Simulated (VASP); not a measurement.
# HfI3 (P6_3/mcm) in VASP: single point with r2SCAN

Aim: the single point of HfI3 with r2SCAN.

Everything below comes from runs of VASP 6.6.1. Logs are shortened: lines on timing, memory, paths and dates and some standing lists are left out, and cuts for length are marked.

### 1 The cell of the first run

The structure is hexagonal, space group P6_3/mcm (No. 193). Conventional cell: a = 7.598 Å, b = 7.598 Å, c = 6.468 Å, α = 90.00°, β = 90.00°, γ = 120.00°. Within 3.8 Å of Hf (site symmetry -3m) lie 6 I at 2.89 Å and 2 Hf at 3.23 Å. I (site symmetry m2m) has 2 Hf at 2.89 Å within 3.8 Å.

### 2 Single point, r2SCAN

Contents of POSCAR:

```
HfI3
1.0
    7.5983360251      0.0000000000      0.0000000000
   -3.7991680126      6.5803520243      0.0000000000
    0.0000000000      0.0000000000      6.4682339259
Hf I
2 6
Direct
    0.0000000000      0.0000000000      0.0000000000
    0.0000000000      0.0000000000      0.5000000000
    0.3158272592      0.0000000000      0.2500000000
    0.6841727408      0.0000000000      0.7500000000
    0.0000000000      0.3158272592      0.2500000000
    0.3158272592      0.3158272592      0.7500000000
    0.0000000000      0.6841727408      0.7500000000
    0.6841727408      0.6841727408      0.2500000000
```

Contents of INCAR.step1:

```
PREC = Accurate
ENCUT = 550
ISMEAR = 0
SIGMA = 0.1
LREAL = F
LASPH = T
NELM = 120
NBANDS = 41
GGA = PE
ALGO = Normal
EDIFF = 1E-5
LWAVE = T
LCHARG = F
GGA_COMPAT = F
```

Contents of INCAR.step2:

```
PREC = Accurate
ENCUT = 550
EDIFF = 1E-6
ISMEAR = 0
SIGMA = 0.1
LREAL = F
LASPH = T
NELM = 120
ALGO = Normal
ISIF = 2
LWAVE = F
LCHARG = F
METAGGA = R2SCAN
LMIXTAU = T
NBANDS = 41
ISTART = 1
GGA_COMPAT = F
```

Contents of KPOINTS:

```
regular mesh
0
Gamma
  6 6 6
```

Potentials or basis: VASP PAW PBE potentials, release 64 (Hf_pv, I).

Launch:

```sh
cat potpaw_PBE.64/Hf_pv/POTCAR potpaw_PBE.64/I/POTCAR > POTCAR
cp INCAR.step1 INCAR
mpirun -np 1 vasp_std > vasp.out
cp INCAR.step2 INCAR
mpirun -np 1 vasp_std > vasp.out
```

OUTCAR:

```text
PREC = Accurate
   ENCUT = 550
   EDIFF = 1E-6
   ISMEAR = 0
   LREAL = F
   LASPH = T
   NELM = 120
   ISIF = 2
   METAGGA = R2SCAN
   ISTART = 1

 ion  position               nearest neighbor table
   1  0.000  0.000  0.000-   3 2.89   4 2.89   6 2.89   8 2.89   7 2.89   5 2.89   2 3.23   2 3.23

   2  0.000  0.000  0.500-   3 2.89   4 2.89   6 2.89   8 2.89   7 2.89   5 2.89   1 3.23   1 3.23

   3  0.316  0.000  0.250-   1 2.89   2 2.89
   4  0.684  0.000  0.750-   1 2.89   2 2.89
   5  0.000  0.316  0.250-   1 2.89   2 2.89
   6  0.316  0.316  0.750-   1 2.89   2 2.89
   7  0.000  0.684  0.750-   1 2.89   2 2.89
   8  0.684  0.684  0.250-   1 2.89   2 2.89

  LATTYP: Found a hexagonal cell.
 ALAT       =     7.5983360251
 C/A-ratio  =     0.8512697918

  Lattice vectors:

 A1 = (   7.5983360251,   0.0000000000,   0.0000000000)
 A2 = (  -3.7991680126,   6.5803520243,   0.0000000000)
 A3 = (   0.0000000000,   0.0000000000,   6.4682339259)

Analysis of symmetry for initial positions (statically):
=====================================================================
 Subroutine PRICEL returns:
 Original cell was already a primitive cell.

 Routine SETGRP: Setting up the symmetry group for a
 hexagonal supercell.

 Subroutine GETGRP returns: Found 24 space group operations
 (whereof 12 operations were pure point group operations)
 out of a pool of 24 trial point group operations.

The static configuration has the point symmetry D_3d.
 The point group associated with its full space group is D_6h.

Analysis of symmetry for dynamics (positions and initial velocities):
=====================================================================
 Subroutine PRICEL returns:
 Original cell was already a primitive cell.

 Routine SETGRP: Setting up the symmetry group for a
 hexagonal supercell.

 Subroutine GETGRP returns: Found 24 space group operations
 (whereof 12 operations were pure point group operations)
 out of a pool of 24 trial point group operations.

The dynamic configuration has the point symmetry D_3d.
 The point group associated with its full space group is D_6h.

 Subroutine INISYM returns: Found 24 space group operations
 (whereof 12 operations are pure point group operations),
 and found     1 'primitive' translations

----------------------------------------------------------------------------------------

[... 110 lines left out ...]
   ISIF   =      2    stress and relaxation
   ISYM   =      2    0-nonsym 1-usesym 2-fastsym
   POTIM  = 0.5000    time-step for ionic-motion
   TEBEG  =    0.0;   TEEND  =   0.0 temperature during run
   PSTRESS=    0.0 pullay stress
   NELECT =      62.0000    total number of electrons
   NUPDOWN=      -1.0000    fix difference up-down
   EMIN   =  10.00;   EMAX   =-10.00  energy-range for DOS
   EFERMI =   0.00;   METHOD = LEGACY
   ISMEAR =     0;   SIGMA  =   0.10  broadening in eV -4-tet -1-fermi 0-gaus
   EFERMI_NEDOS =   21; number of points for ismear=-14 and -15
   IALGO  =     38    algorithm
   IMIX   =      4    mixing-type and parameters
     AMIX     =   0.40;   BMIX     =  1.00
     AMIX_MAG =   1.60;   BMIX_MAG =  1.00
  volume/ion in A,a.u.               =      40.43       272.81
  Fermi-wavevector in a.u.,A,eV,Ry     =   0.943961  1.783829 12.123652  0.891063
  Thomas-Fermi vector in A             =   2.071720
   LORBIT       =      0    0 simple, 1 ext, 2 COOP (PROOUT), +10 PAW based schemes
   METAGGA = R2SCAN    functional components
   LHFCALC =     F    Hartree Fock is set to
   AEXX    =    0.0000 exact exchange contribution
   IVDW    =     0    specifies the selected vdW correction
   LEPSILON=     F    determine dielectric tensor
   LRPA    =     F    only Hartree local field effects (RPA)
 non-spin polarized calculation
 Gauss-broadening in eV      SIGMA  =   0.10
  energy-cutoff  :      550.00
  volume of cell :      323.41
 maximum number of plane-waves:      9540
 NGX is ok and might be reduce to    60
   NGX = 29   NGY = 29   NGZ = 25

 number of electron      62.0000004 magnetization

 Free energy of the ion-electron system (eV)
  ---------------------------------------------------
  ext. energy  EPLUGINS =         0.00000000
  ---------------------------------------------------
  free energy    TOTEN  =      -245.78128769 eV

  energy without entropy =     -245.75963526  energy(sigma->0) =     -245.77046148

 E-fermi :   4.3119     XC(G=0):  -8.4511

 val. band max:        4.2815355514   @ k =   0.5000   0.0000   0.1667
 cond. band min:       4.3186029199   @ k =   0.3333   0.1667   0.0000
 fundamental gap:      0.0370673685
 Fermi energy:         4.3118872040

 k-point     1 :       0.0000    0.0000    0.0000
  band No.  band energies     occupation
      1     -29.8110      2.00000
      2     -29.8110      2.00000
      3     -29.7647      2.00000
      4     -29.7647      2.00000
      5     -29.6244      2.00000
      6     -29.2489      2.00000
[... 1045 lines left out ...]
     40       6.7133      0.00000
     41       7.5716      0.00000

 [... further k-points ...]

------------------------ aborting loop because EDIFF is reached ----------------------------------------

  FORCE on cell =-STRESS in cart. coord.  units (eV):
  Direction    XX          YY          ZZ          XY          YZ          ZX
  --------------------------------------------------------------------------------------
  -------------------------------------------------------------------------------------
  Total       -0.5188807     -0.5188807     -0.5488929      0.0000000      0.0000000      0.0000000
  in kB       -2.5705421     -2.5705421     -2.7192231      0.0000000      0.0000000      0.0000000
  external PRESSURE =      -2.6201024 kB  Pullay stress =       0.0000000 kB

 VOLUME and BASIS-vectors are now :
 -----------------------------------------------------------------------------
  energy-cutoff  :      550.00
  volume of cell :      323.41
      direct lattice vectors                 reciprocal lattice vectors
     7.598336025  0.000000000  0.000000000     0.131607762  0.075983777  0.000000000
    -3.799168013  6.580352024  0.000000000     0.000000000  0.151967554  0.000000000
     0.000000000  0.000000000  6.468233926     0.000000000  0.000000000  0.154601706

 POSITION                                       TOTAL-FORCE (eV/Angst)
 -----------------------------------------------------------------------------------
      0.00000      0.00000      0.00000        -0.000000      0.000000      0.000000
      0.00000      0.00000      3.23412         0.000000      0.000000      0.000000
      2.39976      0.00000      1.61706        -0.060798      0.000000     -0.000000
      5.19857      0.00000      4.85118         0.060798     -0.000000      0.000000
     -1.19988      2.07825      1.61706         0.030399     -0.052653     -0.000000
      1.19988      2.07825      4.85118        -0.030399     -0.052653      0.000000
     -2.59929      4.50210      4.85118        -0.030399      0.052653     -0.000000
      2.59929      4.50210      1.61706         0.030399      0.052653      0.000000
 -----------------------------------------------------------------------------------
    total drift:                                0.000000     -0.000000      0.000000

  FREE ENERGIE OF THE ION-ELECTRON SYSTEM (eV)
  ---------------------------------------------------
  free  energy   TOTEN  =      -245.7812876924 eV

  energy  without entropy=     -245.7596352592  energy(sigma->0) =     -245.77046148
```

OUTCAR.step1:

```text
PREC = Accurate
   ENCUT = 550
   ISMEAR = 0
   LREAL = F
[... 1306 lines left out ...]
     -1.19988      2.07825      1.61706         0.006077     -0.010526      0.000000
      1.19988      2.07825      4.85118        -0.006077     -0.010526      0.000000
     -2.59929      4.50210      4.85118        -0.006077      0.010526     -0.000000
      2.59929      4.50210      1.61706         0.006077      0.010526      0.000000
 -----------------------------------------------------------------------------------
    total drift:                                0.000000     -0.000000      0.000000

  FREE ENERGIE OF THE ION-ELECTRON SYSTEM (eV)
  ---------------------------------------------------
  free  energy   TOTEN  =       -35.9975512965 eV

  energy  without entropy=      -35.9782182295  energy(sigma->0) =      -35.98788476
```

OSZICAR.step1:

```text
N       E                     dE             d eps       ncg     rms          rms(c)
DAV:   1     0.371580666918E+03    0.37158E+03   -0.27076E+04  2528   0.131E+03
DAV:   2    -0.441166709599E+01   -0.37599E+03   -0.36266E+03  2950   0.244E+02
DAV:   3    -0.362723669689E+02   -0.31861E+02   -0.31471E+02  2808   0.630E+01
DAV:   4    -0.372798896240E+02   -0.10075E+01   -0.10034E+01  3216   0.128E+01
DAV:   5    -0.373075452555E+02   -0.27656E-01   -0.27638E-01  3143   0.202E+00    0.545E+01
DAV:   6    -0.361795779912E+02    0.11280E+01   -0.18754E+00  2716   0.511E+00    0.358E+01
DAV:   7    -0.360319306258E+02    0.14765E+00   -0.16903E+00  2830   0.521E+00    0.325E+00
DAV:   8    -0.360007580275E+02    0.31173E-01   -0.21255E-01  2744   0.176E+00    0.252E+00
DAV:   9    -0.359983849895E+02    0.23730E-02   -0.15633E-02  2974   0.498E-01    0.750E-01
DAV:  10    -0.359974827637E+02    0.90223E-03   -0.28392E-03  2808   0.218E-01    0.733E-01
DAV:  11    -0.359975252712E+02   -0.42507E-04   -0.91830E-04  2979   0.115E-01    0.117E-01
DAV:  12    -0.359975419777E+02   -0.16707E-04   -0.52188E-05  2637   0.294E-02    0.254E-02
DAV:  13    -0.359975512965E+02   -0.93187E-05   -0.11719E-05  1978   0.153E-02
   1 F= -.35997551E+02 E0= -.35987885E+02  d E =-.193331E-01
```

It took 35 min on 1 thread of Intel Xeon 8259CL, shared host; peak memory 0.67 GiB.

Results:

| Quantity | Value |
| --- | --- |
| Free energy | -245.7813 eV |
| Pressure | -0.3 GPa |
| Largest force | 0.061 eV/Å |
| Band gap on the k mesh | zero (bands 31 and 32 overlap by 0.24 eV) |

Forces in eV/Å, atoms in the order of the input:
```
Hf   0.000  0.000  0.000
Hf   0.000  0.000  0.000
I   -0.061  0.000  0.000
I    0.061  0.000  0.000
I    0.030 -0.053  0.000
I   -0.030 -0.053  0.000
I   -0.030  0.053  0.000
I    0.030  0.053  0.000
```

Levels at points of the mesh, in eV from the Fermi level:
| k point | band 29 | band 30 | band 31 | band 32 | band 33 | band 34 |
| --- | --- | --- | --- | --- | --- | --- |
| (0.00, 0.00, 0.00) | -3.10 | -2.71 | -1.83 | 0.45 | 0.45 | 1.08 |
| (0.50, 0.00, 0.00) | -3.05 | -2.83 | -1.85 | -0.08 | 0.42 | 1.08 |
| (0.00, 0.00, 0.50) | -3.16 | -3.16 | -0.09 | -0.09 | 0.48 | 0.48 |
| (0.50, 0.00, 0.50) | -3.30 | -3.30 | 0.15 | 0.15 | 0.35 | 0.35 |

Caveat: the PAW data sets were made with another functional, which shifts forces and pressure a little; spin-orbit coupling is left out, which moves the levels of the heavy elements.
